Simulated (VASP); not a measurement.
# SrCrF6 (R-3m) in VASP: single point with r2SCAN+U

Aim: the single point of SrCrF6 with r2SCAN+U.

All numbers are computed with VASP 6.6.1; they aren't measurements. Logs are shortened: lines on timing, memory, paths and dates and some standing lists are left out, and cuts for length are marked.

### 1 The cell of the first run

The structure is trigonal, space group R-3m (No. 166). The conventional cell has a = 7.053 Å, b = 7.053 Å, c = 6.809 Å, α = 90.00°, β = 90.00°, γ = 120.00°. Within 3.5 Å of Sr (site symmetry -3m) lie 12 F at 2.55 to 2.90 Å and 2 Cr at 3.40 Å. Within 2.7 Å of F (site symmetry m) lie 1 Cr at 1.79 Å and 6 F at 2.42 to 2.64 Å and 1 Sr at 2.55 Å. Cr (site symmetry -3m) has 6 F at 1.79 Å within 2.4 Å.

### 2 Single point, r2SCAN+U

The input, POSCAR:

```
SrCrF6
1.0
    3.5266161900      2.0360912900      2.2697240300
   -3.5266161900      2.0360912900      2.2697240300
    0.0000000000     -4.0721825800      2.2697240300
Sr F Cr
1 6 1
Direct
    0.5000000000      0.5000000000      0.5000000000
    0.2630000000      0.8880000000      0.2630000000
    0.2630000000      0.2630000000      0.8880000000
    0.8880000000      0.2630000000      0.2630000000
    0.7370000000      0.1120000000      0.7370000000
    0.1120000000      0.7370000000      0.7370000000
    0.7370000000      0.7370000000      0.1120000000
    0.0000000000      0.0000000000      0.0000000000
```

The input, INCAR.step1:

```
ALGO = Normal
EDIFF = 1E-5
ENCUT = 770
GGA = PE
GGA_COMPAT = False
ISMEAR = 0
LASPH = True
LCHARG = False
LDAU = True
LDAUJ = 0 0 0
LDAUL = -1 -1 2
LDAUTYPE = 2
LDAUU = 0 0 6.45
LMAXMIX = 4
LREAL = False
LWAVE = True
NBANDS = 43
NELM = 200
PREC = Accurate
SIGMA = 0.0319
```

The input, INCAR.step2:

```
ALGO = Normal
EDIFF = 1E-6
ENCUT = 770
GGA_COMPAT = False
ISIF = 2
ISMEAR = 0
ISTART = 1
LASPH = True
LCHARG = True
LDAU = True
LDAUJ = 0 0 0
LDAUL = -1 -1 2
LDAUPRINT = 1
LDAUTYPE = 2
LDAUU = 0 0 6.45
LELF = True
LMAXMIX = 4
LMIXTAU = True
LREAL = False
LVHAR = True
LWAVE = False
METAGGA = R2SCAN
NBANDS = 43
NELM = 200
PREC = Accurate
SIGMA = 0.0319
```

The input, KPOINTS:

```
k-points
0
Gamma
  4 4 4
```

Potentials or basis: VASP PAW PBE potentials, release 64 (Sr_sv, F, Cr_sv).

Command:

```sh
$ cat potpaw_PBE.64/Sr_sv/POTCAR potpaw_PBE.64/F/POTCAR potpaw_PBE.64/Cr_sv/POTCAR > POTCAR
$ cp INCAR.step1 INCAR
$ mpirun -np 1 vasp_std > vasp.out
$ cp INCAR.step2 INCAR
$ mpirun -np 1 vasp_std > vasp.out
```

OUTCAR:

```text
EDIFF = 1E-6
   ENCUT = 770
   ISIF = 2
   ISMEAR = 0
   ISTART = 1
   LASPH = True
   LREAL = False
   METAGGA = R2SCAN
   NELM = 200
   PREC = Accurate

 ion  position               nearest neighbor table
   1  0.500  0.500  0.500-   3 2.55   7 2.55   4 2.55   5 2.55   6 2.55   2 2.55   7 2.90   3 2.90
                             6 2.90   5 2.90   2 2.90   4 2.90   8 3.40   8 3.40
   2  0.263  0.888  0.263-   8 1.79   1 2.55   1 2.90
   3  0.263  0.263  0.888-   8 1.79   1 2.55   1 2.90
   4  0.888  0.263  0.263-   8 1.79   1 2.55   1 2.90
   5  0.737  0.112  0.737-   8 1.79   1 2.55   1 2.90
   6  0.112  0.737  0.737-   8 1.79   1 2.55   1 2.90
   7  0.737  0.737  0.112-   8 1.79   1 2.55   1 2.90
   8  0.000  0.000  0.000-   3 1.79   7 1.79   4 1.79   5 1.79   6 1.79   2 1.79   1 3.40   1 3.40

  LATTYP: Found a trigonal (rhomboedric) cell.
 ALAT       =     4.6620079512
 COS(alpha) =    -0.1444575787

  Lattice vectors:

 A1 = (   3.5266161900,   2.0360912900,   2.2697240300)
 A2 = (  -3.5266161900,   2.0360912900,   2.2697240300)
 A3 = (   0.0000000000,  -4.0721825800,   2.2697240300)

Analysis of symmetry for initial positions (statically):
=====================================================================
 Subroutine PRICEL returns:
 Original cell was already a primitive cell.

 Routine SETGRP: Setting up the symmetry group for a
 trigonal (rhombohedral) supercell.

 Subroutine GETGRP returns: Found 12 space group operations
 (whereof 12 operations were pure point group operations)
 out of a pool of 12 trial point group operations.

The static configuration has the point symmetry D_3d.

Analysis of symmetry for dynamics (positions and initial velocities):
=====================================================================
 Subroutine PRICEL returns:
 Original cell was already a primitive cell.

 Routine SETGRP: Setting up the symmetry group for a
 trigonal (rhombohedral) supercell.

 Subroutine GETGRP returns: Found 12 space group operations
 (whereof 12 operations were pure point group operations)
 out of a pool of 12 trial point group operations.

The dynamic configuration has the point symmetry D_3d.

 Subroutine INISYM returns: Found 12 space group operations
 (whereof 12 operations are pure point group operations),
 and found     1 'primitive' translations

----------------------------------------------------------------------------------------

                                     Primitive cell

  volume of cell :      97.7867

  direct lattice vectors                    reciprocal lattice vectors
     3.526616190  2.036091290  2.269724030     0.141778967  0.081856186  0.146860732
    -3.526616190  2.036091290  2.269724030    -0.141778967  0.081856186  0.146860732
     0.000000000 -4.072182580  2.269724030     0.000000000 -0.163712371  0.146860732

  length of vectors
     4.662009938  4.662009938  4.662007951     0.219931319  0.219931319  0.219931388

  position of ions in fractional coordinates (direct lattice)
     0.500000000  0.500000000  0.500000000
     0.263000000  0.888000000  0.263000000
     0.263000000  0.263000000  0.888000000
     0.888000000  0.263000000  0.263000000
     0.737000000  0.112000000  0.737000000
     0.112000000  0.737000000  0.737000000
     0.737000000  0.737000000  0.112000000
     0.000000000  0.000000000  0.000000000

  ion indices of the primitive-cell ions
   primitive index   ion index
                 1           1
                 2           2
                 3           3
                 4           4
                 5           5
                 6           6
                 7           7
                 8           8

----------------------------------------------------------------------------------------

 KPOINTS: k-points

Automatic generation of k-mesh.
 Grid dimensions read from file:
 generate k-points for:    4    4    4

 Generating k-lattice:

  Cartesian coordinates                     Fractional coordinates (reciprocal lattice)
     0.035444742  0.020464046  0.036715183     0.250000000 -0.000000000  0.000000000
    -0.035444742  0.020464046  0.036715183    -0.000000000  0.250000000  0.000000000
     0.000000000 -0.040928093  0.036715183     0.000000000  0.000000000  0.250000000

  Length of vectors
     0.054982830  0.054982830  0.054982847

  Shift w.r.t. Gamma in fractional coordinates (k-lattice)
     0.000000000  0.000000000  0.000000000

 Subroutine IBZKPT returns following result:
 ===========================================

 Found     13 irreducible k-points:

 Following reciprocal coordinates:
            Coordinates               Weight
  0.000000  0.000000  0.000000      1.000000
  0.250000 -0.000000 -0.000000      6.000000
  0.500000 -0.000000 -0.000000      3.000000
  0.250000  0.250000 -0.000000      6.000000
  0.500000  0.250000 -0.000000     12.000000
 -0.250000  0.250000  0.000000      6.000000
  0.500000  0.500000 -0.000000      3.000000
  0.250000  0.250000  0.250000      2.000000
  0.500000  0.250000  0.250000      6.000000
 -0.250000  0.250000  0.250000      6.000000
  0.500000  0.500000  0.250000      6.000000
 -0.250000  0.500000  0.250000      6.000000
  0.500000  0.500000  0.500000      1.000000
   k-points           NKPTS =     13   k-points in BZ     NKDIM =     13   number of bands    NBANDS=     43
   number of dos      NEDOS =    301   number of ions     NIONS =      8
   total plane-waves  NPLWV =  74088
   dimension x,y,z NGX =    42 NGY =   42 NGZ =   42
   dimension x,y,z NGXF=    84 NGYF=   84 NGZF=   84
   ions per type =               1   6   1
   NGX,Y,Z   is equivalent  to a cutoff of  14.98, 14.98, 14.98 a.u.
   NGXF,Y,Z  is equivalent  to a cutoff of  29.95, 29.95, 29.95 a.u.
 SYSTEM =  unknown system
   PREC   = accura    normal or accurate (medium, high low for compatibility)
   ISTART =      1    job   : 0-new  1-cont  2-samecut
   ICHARG =      0    charge: 1-file 2-atom 10-const
   ISPIN  =      1    spin polarized calculation?
   LNONCOLLINEAR =      F non collinear calculations
   LSORBIT =      F    spin-orbit coupling
   LASPH  =      T    aspherical Exc in radial PAW
   ENCUT  =  770.0 eV  56.59 Ry    7.52 a.u.  10.55 10.55 10.55*2*pi/ulx,y,z
   NELM   =    200;   NELMIN=  2; NELMDL=  0     # of ELM steps
   EDIFF  = 0.1E-05   stopping-criterion for ELM
   LREAL  =      F    real-space projection
   EDIFFG = 0.1E-04   stopping-criterion for IOM
   NSW    =      0    number of steps for IOM
   IBRION =     -1    ionic relax: 0-MD 1-quasi-New 2-CG
   NFREE  =      0    steps in history (QN), initial steepest desc. (CG)
   ISIF   =      2    stress and relaxation
   ISYM   =      2    0-nonsym 1-usesym 2-fastsym
   POTIM  = 0.5000    time-step for ionic-motion
   TEBEG  =    0.0;   TEEND  =   0.0 temperature during run
   PSTRESS=    0.0 pullay stress
   NELECT =      66.0000    total number of electrons
   NUPDOWN=      -1.0000    fix difference up-down
   EMIN   =  10.00;   EMAX   =-10.00  energy-range for DOS
   EFERMI =   0.00;   METHOD = LEGACY
   ISMEAR =     0;   SIGMA  =   0.03  broadening in eV -4-tet -1-fermi 0-gaus
   EFERMI_NEDOS =   21; number of points for ismear=-14 and -15
   IALGO  =     38    algorithm
   IMIX   =      4    mixing-type and parameters
     AMIX     =   0.40;   BMIX     =  1.00
     AMIX_MAG =   1.60;   BMIX_MAG =  1.00
  volume/ion in A,a.u.               =      12.22        82.49
  Fermi-wavevector in a.u.,A,eV,Ry     =   1.436028  2.713699 28.057612  2.062176
  Thomas-Fermi vector in A             =   2.555261
   LORBIT       =      0    0 simple, 1 ext, 2 COOP (PROOUT), +10 PAW based schemes
 LDA+U is selected, type is set to LDAUTYPE =  2
   angular momentum for each species LDAUL =    -1   -1    2
   U (eV)           for each species LDAUU =   0.0  0.0  6.5
   J (eV)           for each species LDAUJ =   0.0  0.0  0.0
   METAGGA = R2SCAN    functional components
   LHFCALC =     F    Hartree Fock is set to
   AEXX    =    0.0000 exact exchange contribution
   IVDW    =     0    specifies the selected vdW correction
   LEPSILON=     F    determine dielectric tensor
   LRPA    =     F    only Hartree local field effects (RPA)
 non-spin polarized calculation
 Gauss-broadening in eV      SIGMA  =   0.03
  energy-cutoff  :      770.00
  volume of cell :       97.79
 maximum number of plane-waves:      4781
   NGX = 21   NGY = 21   NGZ = 21

atom =   8  type =  3  l = 2

 onsite density matrix

spin component  1

  0.1814  0.0000 -0.0000 -0.0709  0.0000
  0.0000  0.1540  0.0000  0.0000 -0.0709
 -0.0000  0.0000  0.9311  0.0000 -0.0000
 -0.0709  0.0000  0.0000  0.1540 -0.0000
  0.0000 -0.0709 -0.0000 -0.0000  0.1814

spin component  2

  0.1814  0.0000 -0.0000 -0.0709  0.0000
  0.0000  0.1540  0.0000  0.0000 -0.0709
 -0.0000  0.0000  0.9311  0.0000 -0.0000
 -0.0709  0.0000  0.0000  0.1540 -0.0000
  0.0000 -0.0709 -0.0000 -0.0000  0.1814

 occupancies and eigenvectors

  o =  0.0955  v =  0.0000  0.7714  0.0000 -0.0000  0.6364  0.0000  0.0000  0.0000  0.0000  0.0000      0.0000  0.0000  0.0000  0.0000  0.0000  0.0000  0.0000  0.0000  0.0000  0.0000
  o =  0.0955  v =  0.0000  0.0000  0.0000  0.0000  0.0000  0.0000  0.7714  0.0000 -0.0000  0.6364      0.0000  0.0000  0.0000  0.0000  0.0000  0.0000  0.0000  0.0000  0.0000  0.0000
  o =  0.0955  v =  0.0000  0.0000  0.0000  0.0000  0.0000 -0.6364  0.0000 -0.0000 -0.7714  0.0000      0.0000  0.0000  0.0000  0.0000  0.0000  0.0000  0.0000  0.0000  0.0000  0.0000
  o =  0.0955  v = -0.6364  0.0000 -0.0000 -0.7714  0.0000  0.0000  0.0000  0.0000  0.0000  0.0000      0.0000  0.0000  0.0000  0.0000  0.0000  0.0000  0.0000  0.0000  0.0000  0.0000
  o =  0.2399  v =  0.0000 -0.6364  0.0000  0.0000  0.7714  0.0000  0.0000  0.0000  0.0000  0.0000      0.0000  0.0000  0.0000  0.0000  0.0000  0.0000  0.0000  0.0000  0.0000  0.0000
  o =  0.2399  v =  0.0000  0.0000  0.0000  0.0000  0.0000  0.0000 -0.6364  0.0000  0.0000  0.7714      0.0000  0.0000  0.0000  0.0000  0.0000  0.0000  0.0000  0.0000  0.0000  0.0000
  o =  0.2399  v = -0.7714  0.0000  0.0000  0.6364 -0.0000  0.0000  0.0000  0.0000  0.0000  0.0000      0.0000  0.0000  0.0000  0.0000  0.0000  0.0000  0.0000  0.0000  0.0000  0.0000
  o =  0.2399  v =  0.0000  0.0000  0.0000  0.0000  0.0000 -0.7714  0.0000  0.0000  0.6364 -0.0000      0.0000  0.0000  0.0000  0.0000  0.0000  0.0000  0.0000  0.0000  0.0000  0.0000
  o =  0.9311  v =  0.0000  0.0000  1.0000 -0.0000 -0.0000  0.0000  0.0000  0.0000  0.0000  0.0000      0.0000  0.0000  0.0000  0.0000  0.0000  0.0000  0.0000  0.0000  0.0000  0.0000
  o =  0.9311  v =  0.0000  0.0000  0.0000  0.0000  0.0000  0.0000  0.0000  1.0000 -0.0000 -0.0000      0.0000  0.0000  0.0000  0.0000  0.0000  0.0000  0.0000  0.0000  0.0000  0.0000

 number of electron      66.0000014 magnetization

 Free energy of the ion-electron system (eV)
  ---------------------------------------------------
  ext. energy  EPLUGINS =         0.00000000
  ---------------------------------------------------
  free energy    TOTEN  =       -69.12214286 eV

  energy without entropy =      -69.12214286  energy(sigma->0) =      -69.12214286

 E-fermi :   0.3991     XC(G=0): -10.6839

 val. band max:        0.1161157710   @ k =   0.0000   0.0000   0.0000
 cond. band min:       3.2399208247   @ k =   0.0000   0.0000   0.0000
 fundamental gap:      3.1238050537
 Fermi energy:         0.3990838716

 k-point     1 :       0.0000    0.0000    0.0000
  band No.  band energies     occupation
      1     -75.1252      2.00000
      2     -45.8261      2.00000
      3     -45.8261      2.00000
      4     -44.0085      2.00000
      5     -32.7763      2.00000
      6     -23.2098      2.00000
[... 35 lines left out ...]
     42      11.1271      0.00000
     43      11.1490      0.00000
[... 511 lines left out ...]
      3     -45.8263      2.00000
      4     -44.0087      2.00000
      5     -32.7638      2.00000
      6     -22.7856      2.00000
[... 35 lines left out ...]
     42      11.1458      0.00000
     43      13.8054      0.00000

------------------------ aborting loop because EDIFF is reached ----------------------------------------

  FORCE on cell =-STRESS in cart. coord.  units (eV):
  Direction    XX          YY          ZZ          XY          YZ          ZX
  --------------------------------------------------------------------------------------
  -------------------------------------------------------------------------------------
  Total        3.3969969      3.3969918      5.8076482      0.0000000      0.0000000      0.0000000
  in kB       55.6577933     55.6577104     95.1548944      0.0000000      0.0000000      0.0000000
  external PRESSURE =      68.8234660 kB  Pullay stress =       0.0000000 kB

 VOLUME and BASIS-vectors are now :
 -----------------------------------------------------------------------------
  energy-cutoff  :      770.00
  volume of cell :       97.79
      direct lattice vectors                 reciprocal lattice vectors
     3.526616190  2.036091290  2.269724030     0.141778967  0.081856186  0.146860732
    -3.526616190  2.036091290  2.269724030    -0.141778967  0.081856186  0.146860732
     0.000000000 -4.072182580  2.269724030     0.000000000 -0.163712371  0.146860732

 POSITION                                       TOTAL-FORCE (eV/Angst)
 -----------------------------------------------------------------------------------
      0.00000      0.00000      3.40459        -0.000000     -0.000000     -0.000000
     -2.20414      1.27256      3.20939         0.330392     -0.190752      1.164851
      0.00000     -2.54511      3.20939        -0.000000      0.381503      1.164851
      2.20414      1.27256      3.20939        -0.330392     -0.190752      1.164851
      2.20414     -1.27256      3.59978        -0.330392      0.190752     -1.164851
     -2.20414     -1.27256      3.59978         0.330392      0.190752     -1.164851
      0.00000      2.54511      3.59978        -0.000000     -0.381503     -1.164851
      0.00000      0.00000      0.00000        -0.000000     -0.000000      0.000000
 -----------------------------------------------------------------------------------
    total drift:                                0.000000      0.000000     -0.000000

  FREE ENERGIE OF THE ION-ELECTRON SYSTEM (eV)
  ---------------------------------------------------
  free  energy   TOTEN  =       -69.1221428593 eV

  energy  without entropy=      -69.1221428593  energy(sigma->0) =      -69.12214286
```

Run time: 9.1 min. Hardware: 1 thread of Intel Xeon Platinum 8259CL at 2.50GHz (Skylake/Cascade Lake), shared host; peak memory 0.33 GiB.

Results:

```yaml
Free_energy: -69.1221 eV
Pressure: 6.9 GPa
Largest_force: 1.226 eV/Å
Band_gap_on_the_k_mesh: 3.12 eV
```

Forces in eV/Å, atoms in the order of the input:
```
Sr   0.000  0.000  0.000
F    0.330 -0.191  1.165
F    0.000  0.382  1.165
F   -0.330 -0.191  1.165
F   -0.330  0.191 -1.165
F    0.330  0.191 -1.165
F    0.000 -0.382 -1.165
Cr   0.000  0.000  0.000
```

Eigenvalues of the final occupation matrices:
| site | spin | trace | eigenvalues |
| --- | --- | --- | --- |
| site 8 d | 1 | 1.60 | 0.10 0.10 0.24 0.24 0.93 |
| site 8 d | 2 | 1.60 | 0.10 0.10 0.24 0.24 0.93 |

Caveat: the cell stands under pressure; the PAW data sets were made with another functional, which shifts forces and pressure a little; the run has no spin polarisation. Spin polarisation is off, so any magnetic state and its effect on volume and gap are missing.
